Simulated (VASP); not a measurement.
A run of VASP 6.6.1:

Contents of INCAR:

```
PREC     = Accurate       # precision mode
ENCUT    = 300            # plane-wave cutoff, eV
EDIFF    = 1E-6           # SCF threshold, eV
ISMEAR   = 1              # smearing method
SIGMA    = 0.1            # smearing width, eV
LREAL    = F              # projectors in reciprocal space
LASPH    = T              # aspherical terms in the spheres
NELM     = 80             # most SCF steps
ALGO     = Normal         # electronic algorithm
ISIF     = 3              # what is computed and relaxed
LWAVE    = F              # write WAVECAR
LCHARG   = F              # write CHGCAR
GGA      = PE             # functional
IBRION   = 2              # ionic algorithm
NSW      = 90             # ionic steps
EDIFFG   = -0.01          # ionic threshold
```

Contents of KPOINTS:

```
regular mesh
0
Gamma
  3 3 3
```

Contents of POSCAR:

```
Y2Si3Rh
1.0
    8.1804857007      0.0000000000      0.0000000000
   -4.0902428503      7.0845084321      0.0000000000
    0.0000000000      0.0000000000      7.9425500000
Y Si Rh
8 12 4
Direct
    0.0000000000      0.0000000000      0.7500000000
    0.0000000000      0.0000000000      0.2500000000
    0.4914150000      0.9828300000      0.7500000000
    0.0171700000      0.5085850000      0.7500000000
    0.4914150000      0.5085850000      0.7500000000
    0.5085850000      0.0171700000      0.2500000000
    0.9828300000      0.4914150000      0.2500000000
    0.5085850000      0.4914150000      0.2500000000
    0.8330710000      0.6661420000      0.9994680000
    0.3338580000      0.1669290000      0.9994680000
    0.8330710000      0.1669290000      0.9994680000
    0.1669290000      0.3338580000      0.0005320000
    0.6661420000      0.8330710000      0.0005320000
    0.1669290000      0.8330710000      0.0005320000
    0.1669290000      0.3338580000      0.4994680000
    0.6661420000      0.8330710000      0.4994680000
    0.1669290000      0.8330710000      0.4994680000
    0.8330710000      0.6661420000      0.5005320000
    0.3338580000      0.1669290000      0.5005320000
    0.8330710000      0.1669290000      0.5005320000
    0.6666666700      0.3333333300      0.9681080000
    0.3333333300      0.6666666700      0.0318920000
    0.3333333300      0.6666666700      0.4681080000
    0.6666666700      0.3333333300      0.5318920000
```

Potentials or basis: VASP PAW PBE potentials, release 64 (Y_sv, Si, Rh).

Command:

```console
$ cat potpaw_PBE.64/Y_sv/POTCAR potpaw_PBE.64/Si/POTCAR potpaw_PBE.64/Rh/POTCAR > POTCAR
$ mpirun -np 8 vasp_std > vasp.out
```

Hardware: 8 MPI ranks on Intel(R) Xeon(R) Platinum 8259CL CPU @ 2.50GHz (Skylake/Cascade Lake), with other jobs on the host.

Task: How long does it take, and how much memory?

Result: Run time: 4 min on 8 MPI ranks on Intel(R) Xeon(R) Platinum 8259CL CPU @ 2.50GHz (Skylake/Cascade Lake) (shared host), peak memory 0.17 GiB a rank. Counts: scf iterations 70, k points 6, ion steps 8.
